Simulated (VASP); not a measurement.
# SrHfO3: NMR shieldings, part 2 of 3

Aim: NMR shielding tensors and field gradients of SrHfO3. The cell has space group Pm-3m. The start is a cell from a database of measured crystal structures.

VASP 6.6.1, plane waves and PAW; the level of theory is named at each step.

So far. Step 2 (Ground state): The cell has a gap of 3.71 eV on this mesh and a pressure of -4.8 GPa, which holds the misfit of the given cell and coordinates with this functional, and any error of cutoff, mesh and data sets. Spin-orbit coupling is left out, which can shift or reorder these edges.

## 3. Shielding tensors

This step: chemical shifts by linear response (GIPAW), LDA; plane waves and PAW (Hf_sv_GW, Sr_sv, O) (VASP 6.6.1).

LCHIMAG computes the induced currents by linear response. It needs tightly converged orbitals and a cutoff well above the default; LEFG adds the field gradients at no cost.

File INCAR:

```
SYSTEM = SrHfO3
PREC = Accurate
ENCUT = 560
EDIFF = 1E-09
NELM = 100
ISMEAR = 0
SIGMA = 0.01
LREAL = .FALSE.
ALGO = Normal
GGA = CA
NBANDS = 26
LASPH = .TRUE.
LWAVE = .FALSE.
LCHARG = .FALSE.
KPAR = 2
LCHIMAG = .TRUE.
LEFG = .TRUE.
DQ = 0.001
ICHIBARE = 1
LNMR_SYM_RED = .TRUE.
```

File POSCAR:

```
SrHfO3
1.0
    4.1138000000      0.0000000000      0.0000000000
    0.0000000000      4.1138000000      0.0000000000
    0.0000000000      0.0000000000      4.1138000000
Hf Sr O
1 1 3
Direct
    0.0000000000      0.0000000000      0.0000000000
    0.5000000000      0.5000000000      0.5000000000
    0.0000000000      0.0000000000      0.5000000000
    0.0000000000      0.5000000000      0.0000000000
    0.5000000000      0.0000000000      0.0000000000
```

File KPOINTS:

```
Automatic mesh
0
Gamma
6 6 6
0 0 0
```

The projector-augmented-wave data sets are Hf_sv_GW, Sr_sv and O (LDA family, release 64).

Run with:

```console
> mpirun -np 2 vasp_std
```

The program printed:

```text
[banner, memory and clock lines left out]
running    2 mpi-ranks, on    1 nodes
 distrk:  each k-point on    1 cores,    2 groups
 distr:  one band on    1 cores,    1 groups

 POSCAR found type information on POSCAR HfSrO
 POSCAR found :  3 types and       5 ions
 LDA part: xc-table for (Slater(with rela. corr.)+CA(PZ))
 , standard interpolation
 POSCAR, INCAR and KPOINTS ok, starting setup
 FFT: planning ... GRIDC
 FFT: planning ... GRID_SOFT
 FFT: planning ... GRID
 WAVECAR not read
 entering main loop
       N       E                     dE             d eps       ncg     rms          rms(c)
DAV:   1     0.291101197908E+03    0.29110E+03   -0.23705E+04  1040   0.160E+03
DAV:   2    -0.403848141699E+02   -0.33149E+03   -0.32498E+03  1414   0.357E+02
DAV:   3    -0.571436866788E+02   -0.16759E+02   -0.16710E+02  1324   0.874E+01
DAV:   4    -0.577940638765E+02   -0.65038E+00   -0.64970E+00  1718   0.101E+01
DAV:   5    -0.577995696372E+02   -0.55058E-02   -0.55055E-02  1320   0.930E-01    0.793E+01
DAV:   6    -0.501864404128E+02    0.76131E+01   -0.40926E+01  1164   0.338E+01    0.691E+01
DAV:   7    -0.498792878065E+02    0.30715E+00   -0.25403E+00  1362   0.102E+01    0.575E+01
DAV:   8    -0.502286602352E+02   -0.34937E+00   -0.16542E+00  1248   0.992E+00    0.770E+01
DAV:   9    -0.498019709125E+02    0.42669E+00   -0.11135E+00  1202   0.777E+00    0.153E+01
DAV:  10    -0.498025480521E+02   -0.57714E-03   -0.23401E-02  1486   0.892E-01    0.552E+00
DAV:  11    -0.498023352674E+02    0.21278E-03   -0.10056E-03  1410   0.186E-01    0.308E+00
DAV:  12    -0.498023030058E+02    0.32262E-04   -0.15780E-04  1470   0.791E-02    0.783E-01
DAV:  13    -0.498022925941E+02    0.10412E-04   -0.67952E-05  1610   0.461E-02    0.119E-01
DAV:  14    -0.498022930146E+02   -0.42056E-06   -0.57977E-06  1436   0.147E-02    0.108E-01
DAV:  15    -0.498022930395E+02   -0.24839E-07   -0.26604E-07  1656   0.311E-03    0.324E-02
DAV:  16    -0.498022930325E+02    0.69463E-08   -0.54377E-08  1392   0.161E-03    0.557E-03
DAV:  17    -0.498022930326E+02   -0.82309E-10   -0.33538E-09  1296   0.399E-04
ion   1
     0.0000000    -0.0000000     0.0000000     0.0000000    -0.0000000    -0.0000000
     0.0000654    -0.0000000     0.0000000     0.0000000    -0.0000000    -0.0000000
     0.0000901    -0.0000000     0.0000000     0.0000000    -0.0000000    -0.0000000
     0.0001241    -0.0000000     0.0000000     0.0000000    -0.0000000    -0.0000000
     0.0001709    -0.0000000     0.0000000     0.0000000    -0.0000000    -0.0000000

     0.0000000    -0.0000000     0.0000000    -0.0000000    -0.0000000    -0.0000000
     0.0000654    -0.0000000     0.0000000    -0.0000000    -0.0000000    -0.0000000
     0.0000901    -0.0000000     0.0000000    -0.0000000    -0.0000000    -0.0000000
     0.0001241    -0.0000000     0.0000000    -0.0000000    -0.0000000    -0.0000000
     0.0001709    -0.0000000     0.0000000    -0.0000000    -0.0000000    -0.0000000

ion   2
     0.0000000    -0.0000000     0.0000000    -0.0000000     0.0000000     0.0000000
     0.0000516    -0.0000000     0.0000000    -0.0000000     0.0000000     0.0000000
     0.0000711    -0.0000000     0.0000000    -0.0000000     0.0000000     0.0000000
     0.0000979    -0.0000000     0.0000000    -0.0000000     0.0000000     0.0000000
     0.0001348    -0.0000000     0.0000000    -0.0000000     0.0000000     0.0000000

     0.0000000    -0.0000000     0.0000000    -0.0000000     0.0000000     0.0000000
     0.0000516    -0.0000000     0.0000000    -0.0000000     0.0000000     0.0000000
     0.0000711    -0.0000000     0.0000000    -0.0000000     0.0000000     0.0000000
     0.0000979    -0.0000000     0.0000000    -0.0000000     0.0000000     0.0000000
     0.0001348    -0.0000000     0.0000000    -0.0000000     0.0000000     0.0000000

ion   3
     0.0000000    -0.0000000    -0.0000000     9.3875558    -0.0000000     0.0000000
     0.0000293    -0.0000000    -0.0000000     9.3875557    -0.0000000     0.0000000
     0.0000403    -0.0000000    -0.0000000     9.3875556    -0.0000000     0.0000000
     0.0000555    -0.0000000    -0.0000000     9.3875556    -0.0000000     0.0000000
     0.0000765    -0.0000000    -0.0000000     9.3875554    -0.0000000     0.0000000

     0.0000000    -0.0000000    -0.0000000    22.2875291    -0.0000000     0.0000000
     0.0000293    -0.0000000    -0.0000000    22.2875243    -0.0000000     0.0000000
     0.0000403    -0.0000000    -0.0000000    22.2875211    -0.0000000     0.0000000
     0.0000555    -0.0000000    -0.0000000    22.2875156    -0.0000000     0.0000000
     0.0000765    -0.0000000    -0.0000000    22.2875064    -0.0000000     0.0000000

ion   4
     0.0000000    -0.0000000    -0.0000000    -4.6937779     0.0000000    -8.1298618
     0.0000293    -0.0000000    -0.0000000    -4.6937778     0.0000000    -8.1298617
     0.0000403    -0.0000000    -0.0000000    -4.6937778     0.0000000    -8.1298617
     0.0000555    -0.0000000    -0.0000000    -4.6937778     0.0000000    -8.1298616
     0.0000765    -0.0000000    -0.0000000    -4.6937777     0.0000000    -8.1298614

     0.0000000    -0.0000000    -0.0000000   -11.1437646     0.0000000   -19.3015664
     0.0000293    -0.0000000    -0.0000000   -11.1437622     0.0000000   -19.3015623
     0.0000403    -0.0000000    -0.0000000   -11.1437606     0.0000000   -19.3015595
     0.0000555    -0.0000000    -0.0000000   -11.1437578     0.0000000   -19.3015547
     0.0000765    -0.0000000    -0.0000000   -11.1437532     0.0000000   -19.3015467

ion   5
     0.0000000    -0.0000000    -0.0000000    -4.6937779    -0.0000000     8.1298618
     0.0000293    -0.0000000    -0.0000000    -4.6937778    -0.0000000     8.1298617
     0.0000403    -0.0000000    -0.0000000    -4.6937778    -0.0000000     8.1298617
     0.0000555    -0.0000000    -0.0000000    -4.6937778    -0.0000000     8.1298616
     0.0000765    -0.0000000    -0.0000000    -4.6937777    -0.0000000     8.1298614

     0.0000000    -0.0000000    -0.0000000   -11.1437646    -0.0000000    19.3015664
     0.0000293    -0.0000000    -0.0000000   -11.1437622    -0.0000000    19.3015623
     0.0000403    -0.0000000    -0.0000000   -11.1437606    -0.0000000    19.3015595
     0.0000555    -0.0000000    -0.0000000   -11.1437578    -0.0000000    19.3015547
     0.0000765    -0.0000000    -0.0000000   -11.1437532    -0.0000000    19.3015467

   1 F= -.49802293E+02 E0= -.49802293E+02  d E =-.720504E-22
DAV:   1    -0.442882492275E+03   -0.44288E+03    0.00000E+00     0   0.000E+00
DAV:   2    -0.442882492275E+03    0.00000E+00    0.00000E+00     0   0.000E+00
BDIR= 1  IDIR= 2  IQ= -1
DAV:   1    -0.885701518989E+03   -0.88570E+03   -0.44078E-02  1090   0.125E+00
[...]
N       E                     dE             d eps       ncg     rms
RMM:   1    -0.144935205631E+03   -0.14494E+03   -0.18643E+02  1659   0.602E+01
RMM:   2    -0.151358783401E+03   -0.64236E+01   -0.18616E+01  1948   0.111E+01
RMM:   3    -0.151679223649E+03   -0.32044E+00   -0.72360E-01  1952   0.200E+00
RMM:   4    -0.151697782615E+03   -0.18559E-01   -0.50205E-02  2020   0.469E-01
RMM:   5    -0.151698947202E+03   -0.11646E-02   -0.31963E-03  1999   0.985E-02
RMM:   6    -0.151699029884E+03   -0.82682E-04   -0.23267E-04  1981   0.251E-02
RMM:   7    -0.151699037450E+03   -0.75664E-05   -0.21246E-05  1793   0.630E-03
RMM:   8    -0.151699038029E+03   -0.57844E-06   -0.15366E-06  1522   0.159E-03
RMM:   9    -0.151699038083E+03   -0.54546E-07   -0.14018E-07  1253   0.434E-04
RMM:  10    -0.151699038088E+03   -0.40674E-08   -0.64028E-09  1000   0.137E-04
RMM:  11    -0.151699038088E+03   -0.34413E-09   -0.13618E-09   779   0.701E-05
BDIR= 3  IDIR= 1  IQ=  0
DAV:   1    -0.885765216269E+03   -0.88577E+03   -0.69954E-10  1042   0.201E-04
DAV:   2    -0.885765216269E+03   -0.21146E-10   -0.11573E-10   698   0.657E-05
       N       E                     dE             d eps       ncg     rms
RMM:   1    -0.144913246606E+03   -0.14491E+03   -0.18631E+02  1659   0.602E+01
RMM:   2    -0.151318961823E+03   -0.64057E+01   -0.18550E+01  1948   0.111E+01
RMM:   3    -0.151637478753E+03   -0.31852E+00   -0.71747E-01  1945   0.200E+00
RMM:   4    -0.151655862905E+03   -0.18384E-01   -0.49698E-02  1994   0.467E-01
RMM:   5    -0.151657011307E+03   -0.11484E-02   -0.31459E-03  1956   0.979E-02
RMM:   6    -0.151657092237E+03   -0.80930E-04   -0.22574E-04  1900   0.249E-02
RMM:   7    -0.151657099821E+03   -0.75837E-05   -0.21458E-05  1686   0.630E-03
RMM:   8    -0.151657100396E+03   -0.57579E-06   -0.14806E-06  1441   0.163E-03
RMM:   9    -0.151657100450E+03   -0.53686E-07   -0.13721E-07  1179   0.446E-04
RMM:  10    -0.151657100454E+03   -0.39872E-08   -0.61928E-09   940   0.138E-04
RMM:  11    -0.151657100454E+03   -0.34461E-09   -0.13303E-09   729   0.710E-05
BDIR= 3  IDIR= 1  IQ=  1
DAV:   1    -0.885820053450E+03   -0.88582E+03   -0.38905E-02  1070   0.125E+00
DAV:   2    -0.885820358544E+03   -0.30509E-03   -0.30509E-03  1476   0.295E-01
DAV:   3    -0.885820364240E+03   -0.56960E-05   -0.56960E-05  1476   0.287E-02
DAV:   4    -0.885820364275E+03   -0.34826E-07   -0.34798E-07  1468   0.246E-03
DAV:   5    -0.885820364275E+03   -0.56264E-09   -0.65204E-09  1250   0.206E-04
       N       E                     dE             d eps       ncg     rms
RMM:   1    -0.144890531067E+03   -0.14489E+03   -0.18617E+02  1658   0.602E+01
RMM:   2    -0.151279098213E+03   -0.63886E+01   -0.18486E+01  1948   0.111E+01
RMM:   3    -0.151595786074E+03   -0.31669E+00   -0.71178E-01  1954   0.200E+00
RMM:   4    -0.151613980476E+03   -0.18194E-01   -0.49082E-02  2018   0.465E-01
RMM:   5    -0.151615112556E+03   -0.11321E-02   -0.31011E-03  1997   0.979E-02
RMM:   6    -0.151615192448E+03   -0.79892E-04   -0.22290E-04  1978   0.250E-02
RMM:   7    -0.151615199879E+03   -0.74306E-05   -0.21040E-05  1788   0.628E-03
RMM:   8    -0.151615200441E+03   -0.56182E-06   -0.14641E-06  1522   0.159E-03
RMM:   9    -0.151615200493E+03   -0.52276E-07   -0.13387E-07  1258   0.430E-04
RMM:  10    -0.151615200497E+03   -0.38566E-08   -0.61537E-09  1000   0.134E-04
RMM:  11    -0.151615200497E+03   -0.32753E-09   -0.12764E-09   783   0.694E-05
BDIR= 3  IDIR= 2  IQ= -1
DAV:   1    -0.885701518989E+03   -0.88570E+03   -0.44078E-02  1090   0.125E+00
DAV:   2    -0.885701808665E+03   -0.28968E-03   -0.28968E-03  1394   0.299E-01
DAV:   3    -0.885701814708E+03   -0.60428E-05   -0.60430E-05  1546   0.289E-02
DAV:   4    -0.885701814736E+03   -0.27719E-07   -0.27626E-07  1410   0.230E-03
DAV:   5    -0.885701814736E+03   -0.51023E-09   -0.46686E-09  1272   0.183E-04
       N       E                     dE             d eps       ncg     rms
RMM:   1    -0.127894846139E+03   -0.12789E+03   -0.12550E+02  1666   0.563E+01
RMM:   2    -0.131743573602E+03   -0.38487E+01   -0.13654E+01  1922   0.932E+00
RMM:   3    -0.131958150688E+03   -0.21458E+00   -0.49925E-01  1949   0.172E+00
RMM:   4    -0.131969248403E+03   -0.11098E-01   -0.29805E-02  2010   0.375E-01
RMM:   5    -0.131969891760E+03   -0.64336E-03   -0.18435E-03  1992   0.831E-02
RMM:   6    -0.131969938810E+03   -0.47050E-04   -0.15182E-04  1962   0.204E-02
RMM:   7    -0.131969942870E+03   -0.40599E-05   -0.11041E-05  1769   0.476E-03
RMM:   8    -0.131969943183E+03   -0.31331E-06   -0.93833E-07  1492   0.122E-03
RMM:   9    -0.131969943216E+03   -0.32841E-07   -0.86768E-08  1232   0.346E-04
RMM:  10    -0.131969943219E+03   -0.24967E-08   -0.43454E-09   962   0.114E-04
RMM:  11    -0.131969943219E+03   -0.17678E-09   -0.84394E-10   758   0.635E-05
BDIR= 3  IDIR= 2  IQ=  0
DAV:   1    -0.885765216269E+03   -0.88577E+03   -0.70358E-10  1042   0.201E-04
DAV:   2    -0.885765216269E+03    0.52864E-10   -0.11966E-10   698   0.657E-05
       N       E                     dE             d eps       ncg     rms
RMM:   1    -0.127922932688E+03   -0.12792E+03   -0.12557E+02  1666   0.563E+01
RMM:   2    -0.131773920355E+03   -0.38510E+01   -0.13654E+01  1925   0.932E+00
RMM:   3    -0.131988187344E+03   -0.21427E+00   -0.49790E-01  1941   0.172E+00
RMM:   4    -0.131999247011E+03   -0.11060E-01   -0.29709E-02  1973   0.374E-01
RMM:   5    -0.131999885738E+03   -0.63873E-03   -0.18291E-03  1944   0.828E-02
RMM:   6    -0.131999932266E+03   -0.46528E-04   -0.15003E-04  1869   0.203E-02
RMM:   7    -0.131999936276E+03   -0.40103E-05   -0.10892E-05  1692   0.473E-03
RMM:   8    -0.131999936587E+03   -0.31066E-06   -0.92372E-07  1404   0.123E-03
RMM:   9    -0.131999936620E+03   -0.32582E-07   -0.85422E-08  1135   0.350E-04
RMM:  10    -0.131999936622E+03   -0.24530E-08   -0.39941E-09   889   0.116E-04
RMM:  11    -0.131999936622E+03   -0.18335E-09   -0.85650E-10   698   0.637E-05
BDIR= 3  IDIR= 2  IQ=  1
DAV:   1    -0.885828443470E+03   -0.88583E+03   -0.43975E-02  1094   0.125E+00
DAV:   2    -0.885828732749E+03   -0.28928E-03   -0.28928E-03  1394   0.300E-01
DAV:   3    -0.885828738765E+03   -0.60158E-05   -0.60158E-05  1550   0.290E-02
DAV:   4    -0.885828738793E+03   -0.27972E-07   -0.27967E-07  1410   0.231E-03
DAV:   5    -0.885828738794E+03   -0.49283E-09   -0.47794E-09  1276   0.185E-04
       N       E                     dE             d eps       ncg     rms
RMM:   1    -0.127949685199E+03   -0.12795E+03   -0.12565E+02  1665   0.563E+01
RMM:   2    -0.131803311736E+03   -0.38536E+01   -0.13657E+01  1924   0.933E+00
RMM:   3    -0.132017319609E+03   -0.21401E+00   -0.49685E-01  1948   0.172E+00
RMM:   4    -0.132028314744E+03   -0.10995E-01   -0.29474E-02  2009   0.373E-01
RMM:   5    -0.132028947355E+03   -0.63261E-03   -0.18137E-03  1989   0.827E-02
RMM:   6    -0.132028993881E+03   -0.46526E-04   -0.15015E-04  1960   0.204E-02
RMM:   7    -0.132028997882E+03   -0.40005E-05   -0.10853E-05  1763   0.474E-03
RMM:   8    -0.132028998190E+03   -0.30819E-06   -0.92301E-07  1497   0.121E-03
RMM:   9    -0.132028998222E+03   -0.32075E-07   -0.84201E-08  1218   0.335E-04
RMM:  10    -0.132028998224E+03   -0.24366E-08   -0.41779E-09   953   0.111E-04
RMM:  11    -0.132028998225E+03   -0.17204E-09   -0.83194E-10   755   0.622E-05
       N       E                     dE             d eps       ncg     rms
RLQ:   1    -0.156548806490E+01   -0.15655E+01   -0.39068E+00  1552   0.873E+00
RLQ:   2    -0.163565157240E+01   -0.70164E-01   -0.15450E-01  1837   0.101E+00
RLQ:   3    -0.163885635119E+01   -0.32048E-02   -0.77887E-03  1817   0.175E-01
RLQ:   4    -0.163903605656E+01   -0.17971E-03   -0.47533E-04  1829   0.411E-02
RLQ:   5    -0.163904827996E+01   -0.12223E-04   -0.28280E-05  1706   0.962E-03
RLQ:   6    -0.163904916565E+01   -0.88569E-06   -0.27586E-06  1391   0.245E-03
RLQ:   7    -0.163904922097E+01   -0.55316E-07   -0.10539E-07  1112   0.522E-04
RLQ:   8    -0.163904922383E+01   -0.28593E-08   -0.76823E-09   987   0.153E-04
RLQ:   9    -0.163904922405E+01   -0.21840E-09   -0.45209E-10   700   0.668E-05
```

The job ended after 2.6 min (2 MPI ranks of Intel Xeon 6975P-C (Granite Rapids), shared host; peak memory 0.72 GiB; 5.1 min of CPU time).

(Part 2 of 3 ends here.)

[Lines on the potential files, build, host, timing and source positions are cut from VASP's logs without a mark.]

[Logs are printed without paths, hosts, clocks, repeated set-up lines and the standing remarks that a program may print on its own settings, such as how far it seeks lower states.]

[Hosts, paths, dates, database ids (printed as entryN), source tags and the programs' standing remarks are cut or masked in the printed files.]
